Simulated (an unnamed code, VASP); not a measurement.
# Si in VASP and in the unnamed code

The input INCAR:

```
ALGO     = Normal         # electronic algorithm
EDIFF    = 1E-6           # SCF threshold, eV
ENCUT    = 520            # plane-wave cutoff, eV
GGA      = PE             # functional
ISIF     = 2              # what is computed and relaxed
ISMEAR   = 0              # smearing method
LASPH    = True           # aspherical terms in the spheres
LCHARG   = False          # write CHGCAR
LREAL    = False          # projectors in reciprocal space
LWAVE    = False          # write WAVECAR
NBANDS   = 16             # bands
NELM     = 100            # most SCF steps
PREC     = Accurate       # precision mode
SIGMA    = 0.05           # smearing width, eV
```

KPOINTS

```
k-points
0
Gamma
  12 12 6
```

File POSCAR:

```
Si
1.0
    3.9202120069      0.0000000000      0.0000000000
   -1.9601060035      3.3950031862      0.0000000000
    0.0000000000      0.0000000000      6.1421881724
Si
4
Direct
    0.3333333333      0.6666666667      0.0770726086
    0.6666666667      0.3333333333      0.5770726086
    0.3333333333      0.6666666667      0.4229273914
    0.6666666667      0.3333333333      0.9229273914
```

Input for the unnamed code:

```yaml
crystal:
  lattice:
    - [3.9202120069, 0.0, 0.0]
    - [-1.9601060035, 3.3950031862, 0.0]
    - [0.0, 0.0, 6.1421881724]
  atoms:
    - { symbol: Si, position: [0.3333333333, 0.6666666667, 0.0770726086] }
    - { symbol: Si, position: [0.6666666667, 0.3333333333, 0.5770726086] }
    - { symbol: Si, position: [0.3333333333, 0.6666666667, 0.4229273914] }
    - { symbol: Si, position: [0.6666666667, 0.3333333333, 0.9229273914] }
basis:
  ecutwfc: 420
kpoints:
  mp_grid: { grid: [12, 12, 6] }
hamiltonian:
  xc: pbe
  pseudopotentials: { kind: paw, paw: { folder: soft_1 } }
scf:
  occupations: { method: gaussian, width: 0.05 }
output:
  forces: true
  stress: true
  eigenvalues: true
```

Alike in both runs: task single point; functional PBE; k mesh 12 × 12 × 6; occupations gaussian, width 0.05 eV; no spin polarisation.

|  | VASP | unnamed code |
| --- | --- | --- |
| version | VASP 6.6.1 | unnamed code |
| potentials or method | VASP PAW PBE potentials, release 64 (Si) | scalar-relativistic, plane waves, PAW |
| plane-wave cutoff (eV) | 520 | 420 |
| valence electrons in the cell | 16 | 16 |

|  | VASP | unnamed code | unnamed code less VASP |
| --- | --- | --- | --- |
| gap on the k mesh at the Fermi level (eV) | none | none | - |
| pressure (GPa) | 3.3 | 3.4 | +0.08 |
| largest component of the traceless stress (GPa) | 19.80 | 19.87 | +0.078 |
| rms of the force components (eV/Å) | 2.317 | 2.327 | +0.0099 |

Atom by atom the forces differ by 0.010 eV/Å (rms over components). A gap of «none» marks a metal or a gap that the smearing closes. With one functional, cell and mesh, what is left measures potentials, basis and numerics.

Caveats: forces of over 1 eV/Å show positions far from the minimum, so gaps and moduli don't describe the material at rest.

How long it took:

|  | VASP | unnamed code |
| --- | --- | --- |
| wall time | not given | 4.1 s |
| run on | 1 core | 2 threads |
| processor | Intel Xeon 6975P-C (Granite Rapids) | Arm Neoverse N1 |
| launch command | `mpirun -np 1 vasp_std > vasp.out` | `dft run input.yaml --threads 2 --pin off --max-ram 4096MiB --backend cpu --events-out ev --progress --plain --runs-dir out` |

Each run was timed once on a host shared with other jobs, which can slow it. A run may also have computed things that aren't shown. The unnamed code was a development build. These times show the scale of the cost.
